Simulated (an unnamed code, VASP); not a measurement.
## LiPt (P-6m2): VASP beside the unnamed code

Aim: how closely do two programs agree when they are given the same cell, functional and k mesh? The cell is taken from a series of runs on this material, whose earlier steps may have relaxed, scaled, displaced or heated it; both programs get it as it stands.

Program: the unnamed code. Level of theory: plane waves, with VASP 6.6.1 beside it; PBEsol. Results are calculated unless marked as measured.

### Step 1. Starting point

The structure is hexagonal, space group P-6m2 (No. 187). Conventional cell: a = 2.746 Å, b = 2.746 Å, c = 4.170 Å, α = 90.00°, β = 90.00°, γ = 120.00°. Nearest to Li lie 6 Pt at 2.62 Å and 6 Li at 2.75 Å. Nearest to Pt lie 6 Li at 2.62 Å and 6 Pt at 2.75 Å. Farther neighbours are not listed.

### Step 2. The unnamed code: relaxation of cell and atoms, PBEsol

The unnamed code runs on its default PAW (the set named soft_2) files.

The relaxed volume is the usual yardstick between codes: in a stiff, nearly cubic crystal its relative difference is about their pressure difference at one cell divided by the bulk modulus.

Input file input.yaml:

```yaml
crystal:
  lattice:
    - [2.7462766, 0.0, 0.0]
    - [-1.3731383, 2.3783453, 0.0]
    - [0.0, 0.0, 4.170465]
  atoms:
    - { symbol: Li, position: [0.0, 0.0, 0.5] }
    - { symbol: Pt, position: [0.66666667, 0.33333333, 0.0] }
basis:
  ecutwfc: 420
  xc_grid: 2
hamiltonian:
  xc: pbesol
kpoints:
  mp_grid: { grid: [16, 16, 9] }
scf:
  occupations: { method: fermi_dirac, width: 0.05 }
  max_iter: 150
output:
  forces: true
  stress: true
relax:
  f_tol: 0.01
  max_steps: 60
  cell: {}
checkpoint:
  write: "../pbesol.run"
  compress: false
  write_wavefunctions: false
  write_every: 100000
```

The run is started by

```bash
$ dft run input.yaml --threads 1 --pin off --max-ram 2355MiB --backend cpu --events-out ev --progress --plain --runs-dir out
```

Numbers of over 12 decimals in the logs are rounded to 6 here.

The program printed:

```text
Engine: dft, aarch64-unknown-linux-gnu
Pseudopotentials: kind: paw
Pseudopotential: Li, paw, valence charge 3, recommended cutoff 420 eV (normal), Li.paw
Pseudopotential: Pt, paw, valence charge 18, recommended cutoff 420 eV (normal), Pt.paw
Functional definition: PBEsol
  exchange = pbesol_x
  correlation = pbesol_c
Crystal: 2 atoms, lattice volume = 27.240 Å³
Basis set: ecut = 420 eV, 535 PW (Γ), exchange–correlation on 40×40×60 points (8 copies of the dense FFT grid, shifted against one another)
Bands: 15, of which v1, the nominal top of the filled ones, is band 11 counted from 1 (10 counted from 0)
Symmetry: 12 space group operations
Space group: P-6m2 (ITA 187), of the structure as read, at distance tolerance 3.0e-5 Å
k-points: 150 of 2304 (time reversal used)
Non-local potential: Li, projectors of the file, l = 0: 3, l = 1: 2, l = 2: 1
Non-local potential: Pt, projectors of the file, l = 0: 3, l = 1: 2, l = 2: 2, l = 3: 1
PAW form: soft (Blöchl's): semilocal exchange-correlation on the pseudo side does not see the compensation charge
PAW frozen core: Pt, regenerated for the run's functional, and the local potential with it (the file was generated under x = pbe(κ = 0.804, μ = 0.219515), c = pbe(β = 0.066725))
PAW one-centre angular grid: Li, 110 points (default); XC on 64 Gauss nodes
PAW one-centre angular grid: Pt, 590 points (default); XC on 64 Gauss nodes
Initial density: superposition of atomic densities (neutral atoms: chi_scale 0, normalization atom), corrected by the library's trained network
Initial wavefunctions: pseudopotential atomic-orbital guess
Functional: x = pbesol(κ = 0.804, μ = 0.123457), c = pbesol(β = 0.046)
SCF iter   1: F=—  HF=-12587.954478 eV  |F-HF|=—  |Δ(HF+E_count)|=         —  Δρ=5.58e-3  dr2=4.75e-3  ethr=1.77e-3  ⟨swp⟩=5.4  Hψ=10738  notcnv=0
preconditioner: auto → none  [metal: Δε(μ)=0.010 eV  Ē_g=10.866 eV  σ=0.050 eV  W_gap=0.05  n_scr=2 (ndim 8)  ℏωp=23.6 eV  f_vac=0.000  D(μ)=0.87/eV (n_scr^D=2)  sad-step TF]
SCF iter   2: F=—  HF=-12587.953782 eV  |F-HF|=—  |Δ(HF+E_count)|=   6.96e-4  Δρ=2.89e-3  dr2=1.17e-3  ethr=2.26e-5  ⟨swp⟩=2.2  Hψ=4326  notcnv=0  defer=9
SCF iter   3: F=—  HF=-12587.953396 eV  |F-HF|=—  |Δ(HF+E_count)|=   3.85e-4  Δρ=2.42e-4  dr2=8.73e-6  ethr=5.58e-6  ⟨swp⟩=2.0  Hψ=3169  notcnv=0  defer=9
SCF iter   4: F=—  HF=-12587.953396 eV  |F-HF|=—  |Δ(HF+E_count)|=   4.74e-7  Δρ=5.58e-5  dr2=3.74e-7  ethr=4.16e-8  ⟨swp⟩=2.5  Hψ=3780  notcnv=0  defer=9
iter 5 did not close the SCF: its close was put off for the readings that it lacked (scf_convergence_deferred on its scf_iter line)
SCF iter   5: F=-12587.953396 eV  HF=-12587.953396 eV  |F-HF|=1.50e-9  |Δ(HF+E_count)|=   1.55e-7  Δρ=7.40e-6  dr2=7.66e-9  ethr=1.78e-9  ⟨swp⟩=2.0  Hψ=3037  notcnv=0  defer=9
SCF iter   6: F=-12587.953396 eV  HF=-12587.953396 eV  |F-HF|=3.75e-10  |Δ(HF+E_count)|=   3.41e-9  Δρ=1.30e-6  dr2=4.78e-10  ethr=3.65e-11  ⟨swp⟩=1.7  Hψ=6896  notcnv=0
SCF 1 converged in 6 iterations: F = -12587.953396 eV  dr2 = 4.78e-10
  greatest PAW one-centre occupation: 1.000 electrons in one spin orbital (limit 2), on the Li atom at site 0 (counted from 0), in its partial waves of l = 0
relax step   1: F+E_penalty+E_count = -12587.95339605 eV  Δ(F+E_penalty+E_count) = +0.000e0 eV  max|allowed force component| = 2.082e-17 eV/Å  Δτ_max = 0.0000 Å  P = -2.181 GPa  Ω = 27.240 Å³  (6 SCF iters, dr2 threshold 1.00e-7 eV, accepted)
[...]
relax step   2: F+E_penalty+E_count = -12587.95294864 eV  Δ(F+E_penalty+E_count) = +4.474e-4 eV  max|allowed force component| = 4.337e-17 eV/Å  Δτ_max = 0.0000 Å  P = +2.920 GPa  Ω = 26.479 Å³  energy of the carried Pulay correction = +2.102e-4 eV  (6 SCF iters, dr2 threshold 2.00e-7 eV, rejected (line search))
[...]
relax step   3: F+E_penalty+E_count = -12587.95844308 eV  Δ(F+E_penalty+E_count) = -5.047e-3 eV  max|allowed force component| = 1.446e-17 eV/Å  Δτ_max = 0.0000 Å  P = -0.096 GPa  Ω = 26.928 Å³  energy of the carried Pulay correction = +8.992e-5 eV  (7 SCF iters, accepted)
[...]
relax step   4: F+E_penalty+E_count = -12587.95847876 eV  Δ(F+E_penalty+E_count) = -3.568e-5 eV  max|allowed force component| = 3.007e-17 eV/Å  Δτ_max = 0.0000 Å  P = +0.023 GPa  Ω = 26.920 Å³  energy of the carried Pulay correction = +9.413e-5 eV  (6 SCF iters, dr2 threshold 1.05e-7 eV, accepted)
[...]
relax step   5: F+E_penalty+E_count = -12587.95837745 eV  Δ(F+E_penalty+E_count) = +1.013e-4 eV  max|allowed force component| = 2.776e-17 eV/Å  Δτ_max = 0.0000 Å  P = +0.027 GPa  Ω = 26.920 Å³  stress off target by 2.90e-2 GPa  SCF on the basis re-selected at this cell (its energy is not comparable with the rows above)  (8 SCF iters)
basis re-selected at this cell: Δ(F+E_penalty+E_count) = +1.013e-4 eV, ΔP = +0.004 GPa vs the last step (what re-selecting the basis moved, of the pressure what is left beyond the Pulay correction that the steps carried, after the strain that the cell walked since its last selection, with what the two solves' SCF thresholds leave and, on support functions, any second-order correction that the steps lacked; it is no m [...]
SCF converged after 8 iterations
Free energy (F): -12587.958377 eV
Harris-Foulkes:  -12587.958377 eV  (|F-HF|=1.82e-12)
Internal energy: -12587.950863 eV  (E = F + TS)
E sigma→0 (E₀):  -12587.954620 eV
Entropy (-TS):   -0.007514 eV (-3.757 meV/atom)
Fermi energy:    14.143370 eV
--- Per-component energies (eV) ---
  E_band       = -340.752824
  E_kinetic    = 662.015412
  E_local      = -2387.395352  (includes V_loc(G=0)·N_el)
  E_nonlocal   = 169.508109
  E_hartree    = 918.008898
  E_xc         = -271.856501
  E_vxc        = -317.355966  (∫ρ·V_xc dr)
  E_paw        = -9336.206933  (= ΣΔE_a)
  E_vpaw       = -303.543007  (= ΣTr[D̂ρ^β])
  E_aug_tail   = 0.000182  (compensation charges beyond the density's cutoff)
  E_ewald      = -2342.311660
  E_core_change = 0.286981  (= ΣΔE_core)
  E_smearing   = -0.007514  (= −TS)
  E_closure    = -0.000000  (closes the sum)
  Σ components = -12587.958377   (vs F -12587.958377, Δ=0.00e0)
--- Forces (eV/Å), atoms counted from 1 ---
  atom   1  Li     0.00000000    -0.00000000     0.00000000
  atom   2  Pt    -0.00000000     0.00000000     0.00000000
  max |Σ_I F_I| component: 2.78e-17 eV/Å
--- Stress (GPa, compression-positive) ---
        0.025527       0.000000      -0.000000
       -0.000000       0.025527      -0.000000
       -0.000000      -0.000000       0.028980
  P = ⅓ Tr σ = 0.0267 GPa (0.267 kbar)
--- Relaxed structure (4 steps of the walk, 3 accepted, 1 SCFs on fresh bases) ---
  F+E_penalty+E_count = -12587.95837745 eV   max|allowed force component| = 2.776e-17 eV/Å   (the final SCF, on the basis selected at the relaxed cell)
  cell:  # Å, volume = 26.9200 Å³
    - [2.722499, 0, 0.0]
    - [-1.361249, 2.357753, 0.0]
    - [0.0, 0.0, 4.193810]
  atoms:
    - { symbol: Li, position: [-9.251858607474689e-18, -1.8503717008154225e-17, 0.5] }
    - { symbol: Pt, position: [0.666667, 0.333333, 0.0] }
```

The job ended after 38 s (1 thread of Arm Neoverse N1, shared host; peak memory 0.36 GiB).

The column dr2 measures how far the density is from self-consistency, as an energy; F and HF (Harris–Foulkes) agree once it is small.

### Step 3. VASP: relaxation of cell and atoms, PBEsol

The same cell, functional, mesh and smearing now go to VASP, with its own data sets.

Lines of VASP's logs that name or quote its potential files are left out.

Input file INCAR:

```
PREC     = Accurate       # precision mode
ENCUT    = 600            # plane-wave cutoff, eV
EDIFF    = 1E-7           # SCF threshold, eV
ISMEAR   = -1             # smearing method
SIGMA    = 0.05           # smearing width, eV
LREAL    = False          # projectors in reciprocal space
LASPH    = True           # aspherical terms in the spheres
NELM     = 60             # most SCF steps
ALGO     = Normal         # electronic algorithm
ISIF     = 3              # what is computed and relaxed
LWAVE    = False          # write WAVECAR
LCHARG   = False          # write CHGCAR
GGA      = PS             # functional
IBRION   = 2              # ionic algorithm
NSW      = 80             # ionic steps
EDIFFG   = -0.01          # ionic threshold
```

Input file POSCAR:

```
LiPt
1.0
    2.7462766000      0.0000000000      0.0000000000
   -1.3731383000      2.3783453000      0.0000000000
    0.0000000000      0.0000000000      4.1704650000
Li Pt
1 1
Direct
    0.0000000000      0.0000000000      0.5000000000
    0.6666666700      0.3333333300      0.0000000000
```

Input file KPOINTS:

```
regular mesh
0
Gamma
  16 16 9
```

PAW data sets: Li_sv and Pt (PBE family, release 64).

The run is started by

```bash
$ mpirun -np 1 vasp_std > vasp.out
```

The program printed:

```text
[banner, memory and clock lines left out]
POSCAR found type information on POSCAR LiPt
 POSCAR found :  2 types and       2 ions
|                                                                             |
|                                                                             |
|     You enforced a specific xc type in the INCAR file but a different       |
|     [... a line on the potential file left out ...]
|     I HOPE YOU KNOW WHAT YOU ARE DOING!                                     |
|                                                                             |

 LDA part: xc-table for (Slater+PW92), standard interpolation
 POSCAR, INCAR and KPOINTS ok, starting setup
 FFT: planning ... GRIDC
 FFT: planning ... GRID_SOFT
 FFT: planning ... GRID
 WAVECAR not read
 entering main loop
N       E                     dE             d eps       ncg     rms          rms(c)
DAV:   1     0.528791889201E+02    0.52879E+02   -0.69243E+03  3000   0.140E+03
DAV:   2    -0.738953963835E+01   -0.60269E+02   -0.57343E+02  3200   0.243E+02
DAV:   3    -0.109300499303E+02   -0.35405E+01   -0.35089E+01  5334   0.473E+01
DAV:   4    -0.110067834929E+02   -0.76734E-01   -0.76620E-01  3600   0.735E+00
DAV:   5    -0.110080602249E+02   -0.12767E-02   -0.12767E-02  4094   0.818E-01    0.938E+00
DAV:   6    -0.101746674916E+02    0.83339E+00   -0.72030E+00  3230   0.185E+01    0.360E+00
DAV:   7    -0.100887303049E+02    0.85937E-01   -0.33788E-01  3154   0.462E+00    0.198E+00
DAV:   8    -0.100708895088E+02    0.17841E-01   -0.22603E-02  3408   0.114E+00    0.325E-01
DAV:   9    -0.100704720346E+02    0.41747E-03   -0.51648E-03  3610   0.621E-01    0.114E-01
DAV:  10    -0.100704996521E+02   -0.27618E-04   -0.11493E-04  3376   0.110E-01    0.311E-02
DAV:  11    -0.100705064083E+02   -0.67562E-05   -0.24394E-05  3964   0.438E-02    0.439E-03
DAV:  12    -0.100705057966E+02    0.61163E-06   -0.98745E-07  3386   0.101E-02    0.143E-03
DAV:  13    -0.100705055724E+02    0.22429E-06   -0.72678E-08  2050   0.304E-03    0.321E-04
DAV:  14    -0.100705056122E+02   -0.39862E-07   -0.21114E-08  1684   0.137E-03
   1 F= -.10070506E+02 E0= -.10067098E+02  d E =-.100705E+02
[...]
2 F= -.10073018E+02 E0= -.10069246E+02  d E =-.251234E-02
[...]
3 F= -.10075721E+02 E0= -.10072064E+02  d E =-.521556E-02
[...]
4 F= -.10076067E+02 E0= -.10072356E+02  d E =-.345546E-03
       N       E                     dE             d eps       ncg     rms          rms(c)
DAV:   1    -0.100777525106E+02   -0.16858E-02   -0.36688E-02  3142   0.187E+00    0.224E-01
DAV:   2    -0.100762556963E+02    0.14968E-02   -0.94522E-03  3158   0.714E-01    0.868E-02
DAV:   3    -0.100761634840E+02    0.92212E-04   -0.30458E-04  3334   0.163E-01    0.371E-02
DAV:   4    -0.100761418411E+02    0.21643E-04   -0.69445E-05  3238   0.735E-02    0.885E-03
DAV:   5    -0.100761421188E+02   -0.27776E-06   -0.30687E-06  3928   0.160E-02    0.271E-03
DAV:   6    -0.100761421421E+02   -0.23281E-07   -0.17722E-07  2232   0.377E-03
   5 F= -.10076142E+02 E0= -.10072402E+02  d E =-.420968E-03
[... lines that VASP prints between these steps are left out, but for these:]
 reached required accuracy - stopping structural energy minimisation
```

OUTCAR, selected parts (step 3):

```text
 ion  position               nearest neighbor table
   1  0.000  0.000  0.500-   2 2.62   2 2.62   2 2.62   2 2.62   2 2.62   2 2.62
   2  0.667  0.333  0.000-   1 2.62   1 2.62   1 2.62   1 2.62   1 2.62   1 2.62

----------------------------------------------------------------------------------------

  volume of cell :      27.2398

  direct lattice vectors                    reciprocal lattice vectors
     2.746276600  0.000000000  0.000000000     0.364129382  0.210230197  0.000000000
    -1.373138300  2.378345300  0.000000000     0.000000000  0.420460393  0.000000000
     0.000000000  0.000000000  4.170465000     0.000000000  0.000000000  0.239781415

 Following reciprocal coordinates:
            Coordinates               Weight
  0.000000  0.000000  0.000000      1.000000
  0.062500 -0.000000  0.000000      6.000000
  0.125000 -0.000000  0.000000      6.000000
  0.187500 -0.000000  0.000000      6.000000
  0.250000 -0.000000  0.000000      6.000000
  0.312500 -0.000000  0.000000      6.000000
  0.375000 -0.000000  0.000000      6.000000
  0.437500 -0.000000  0.000000      6.000000
  0.500000 -0.000000  0.000000      3.000000
  0.062500  0.062500  0.000000      6.000000
  0.125000  0.062500  0.000000     12.000000
  0.187500  0.062500  0.000000     12.000000
  0.250000  0.062500  0.000000     12.000000
  0.312500  0.062500  0.000000     12.000000
  0.375000  0.062500  0.000000     12.000000
  0.437500  0.062500  0.000000     12.000000
  0.125000  0.125000  0.000000      6.000000
  0.187500  0.125000  0.000000     12.000000
  0.250000  0.125000  0.000000     12.000000
  0.312500  0.125000  0.000000     12.000000
  0.375000  0.125000  0.000000     12.000000
  0.437500  0.125000  0.000000      6.000000
  0.187500  0.187500  0.000000      6.000000
  0.250000  0.187500  0.000000     12.000000
 [... further k-points ...]
   k-points           NKPTS =    150   k-points in BZ     NKDIM =    150   number of bands    NBANDS=     10
[...]
8      12.2807      0.00000
      9      13.5441      0.00000
     10      16.6814      0.00000

 k-point     7 :       0.3750   -0.0000    0.0000
  band No.  band energies     occupation
      1     -37.8081      2.00000
      2       0.9109      2.00000
      3       2.6763      2.00000
      4       3.2865      2.00000
      5       5.4834      2.00000
      6       5.5939      2.00000
      7       6.9430      1.85208
      8      12.6068      0.00000
      9      13.2863      0.00000
     10      16.1129      0.00000

 k-point     8 :       0.4375   -0.0000    0.0000
  band No.  band energies     occupation
      1     -37.8026      2.00000
      2       0.8177      2.00000
      3       2.4513      2.00000
      4       3.5565      2.00000
      5       5.5179      2.00000
      6       6.6964      1.99885
      7       7.4953      0.00040
      8      11.5425      0.00000
      9      14.0613      0.00000
     10      15.9419      0.00000

 k-point     9 :       0.5000   -0.0000    0.0000
  band No.  band energies     occupation
      1     -37.8006      2.00000
      2       0.7761      2.00000
      3       2.3758      2.00000
      4       3.6557      2.00000
      5       5.4915      2.00000
      6       7.3270      0.01150
      7       7.7046      0.00001
      8      10.9773      0.00000
      9      14.3702      0.00000
     10      15.9186      0.00000

 [... further k-points ...]

------------------------ aborting loop because EDIFF is reached ----------------------------------------

  FORCE on cell =-STRESS in cart. coord.  units (eV):
  Direction    XX          YY          ZZ          XY          YZ          ZX
  --------------------------------------------------------------------------------------
  augment    67.84231    67.84228    70.21466    -0.00003     0.00000     0.00000
  -------------------------------------------------------------------------------------
  Total        0.0002376      0.0002376     -0.0004365     -0.0000000     -0.0000000     -0.0000000
  in kB        0.0141533      0.0141533     -0.0259993     -0.0000000     -0.0000000     -0.0000000
  external PRESSURE =       0.0007691 kB  Pullay stress =       0.0000000 kB

 VOLUME and BASIS-vectors are now :
 -----------------------------------------------------------------------------
  energy-cutoff  :      600.00
  volume of cell :       26.90
      direct lattice vectors                 reciprocal lattice vectors
     2.721074687  0.000000000  0.000000000     0.367501857  0.212177296  0.000000000
    -1.360537344  2.356519803  0.000000000    -0.000000000  0.424354592  0.000000000
     0.000000000 -0.000000000  4.194694539    -0.000000000 -0.000000000  0.238396382

 POSITION                                       TOTAL-FORCE (eV/Angst)
 -----------------------------------------------------------------------------------
      0.00000     -0.00000      2.09735         0.000000     -0.000000     -0.000000
      1.36054      0.78551      0.00000        -0.000000      0.000000      0.000000
 -----------------------------------------------------------------------------------
    total drift:                               -0.000003      0.000002      0.000000

  FREE ENERGIE OF THE ION-ELECTRON SYSTEM (eV)
  ---------------------------------------------------
  free  energy   TOTEN  =       -10.0761421421 eV

  energy  without entropy=      -10.0686611350  energy(sigma->0) =      -10.07240164

 reached required accuracy - stopping structural energy minimisation

[... 15 further parts left out ...]
```

### Step 4. Differences

Known differences besides the potentials themselves: the data sets hold 21 valence electrons in the unnamed code (on its default PAW (the set named soft_2) files) and 13 in VASP; the cutoff is 420 eV in the unnamed code and 600 eV in VASP; the unnamed code makes its cores anew for this functional, VASP keeps those of its PBE data sets; the unnamed code adds a Pulay correction to the stress that steers its cell, VASP none. Total energies have different zeros and are not compared.

Both answers:

```
                                         quantity  unnamed  VASP  difference
                                      volume (Å³)   26.92  26.90     +0.08 %
edge a after relaxation, in the typed setting (Å)   2.723  2.721     +0.05 %
edge c after relaxation, in the typed setting (Å)   4.194  4.195     -0.02 %
```

### Step 5. What came out

```json
{
 "difference in volume (relaxation of cell and atoms, PBEsol)": "0.084 %"
}
```

**Reading.** The difference in volume is 0.084 % (relaxation of cell and atoms, PBEsol), within the 1.2 % picked in this series as the mark of a large difference, as far as the stopping tolerances let one tell. The data sets hold unlike numbers of valence electrons (21 in the unnamed code and 13 in VASP), so part of the differences may come from the potentials. How closely two codes agree says nothing of how well the functional describes the real material.

[Lines on the potential files, build, host, timing and source positions are cut from VASP's logs without a mark.]

[Logs are printed without paths, hosts, clocks, repeated set-up lines and the standing remarks that a program may print on its own settings, such as how far it seeks lower states.]

[Hosts, paths, dates, database ids (printed as entryN), source tags and the programs' standing remarks are cut or masked in the printed files.]

[VASP runs that did not converge can be left out without a line of their own.]
